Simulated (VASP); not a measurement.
Set up this calculation in VASP 6.6.1, as the native input.

- Task: single point
- Functional: PBEsol
- Potentials or basis: VASP PAW PBE potentials, release 64 (La, In_d)
- Cutoff: 520 eV
- k mesh: 7 × 7 × 7
- Occupations: fermi-dirac, width 0.05 eV
- Spin: no spin polarisation
- Dipole correction: no
- Further INCAR settings: ALGO = Normal; EDIFF = 1e-06; NBANDS = 31

The structure of La3In lies in POSCAR:

```
La3In
1.0
    5.0854000000     -0.0508540000     -0.0508540000
   -0.0508540000      5.0854000000     -0.0508540000
   -0.0508540000     -0.0508540000      5.0854000000
La In
3 1
Direct
    0.0000000000      0.5000000000      0.5000000000
    0.5000000000      0.0000000000      0.5000000000
    0.5000000000      0.5000000000      0.0000000000
    0.0000000000      0.0000000000      0.0000000000
```

This cell differs from its parent crystal: equal xy, yz and zx shear strains of -2 %.

The input as run:

INCAR

```
SYSTEM = La3In
PREC = Accurate ; ENCUT = 520
EDIFF = 1E-6 ; ISMEAR = -1
SIGMA = 0.05 ; LREAL = .False.
LASPH = .True. ; NELM = 60
ALGO = Normal ; ISIF = 2
LWAVE = .False. ; LCHARG = .False.
GGA = PS ; NBANDS = 31
```

KPOINTS

```
regular mesh
0
Gamma
  7 7 7
  0 0 0
```

Potentials or basis: VASP PAW PBE potentials, release 64 (La, In_d).

Run with:

```bash
$ cat potpaw_PBE.64/La/POTCAR potpaw_PBE.64/In_d/POTCAR > POTCAR
$ mpirun -np 1 vasp_std > vasp.out
```

Results of the run:

```json
{
 "Pressure": "-2.6 GPa",
 "Band gap on the k mesh": "zero (bands 23 and 24 overlap by 0.90 eV)"
}
```

Caveat: the cell differs from its parent crystal (equal xy, yz and zx shear strains of -2 %); the PAW data sets were made with another functional, which shifts forces and pressure a little; spin-orbit coupling is left out, which moves the levels of the heavy elements.

Wall time 4.8 min on 1 thread of Intel(R) Xeon(R) Platinum 8559C (Emerald Rapids), on a shared host, peak memory 0.36 GiB.
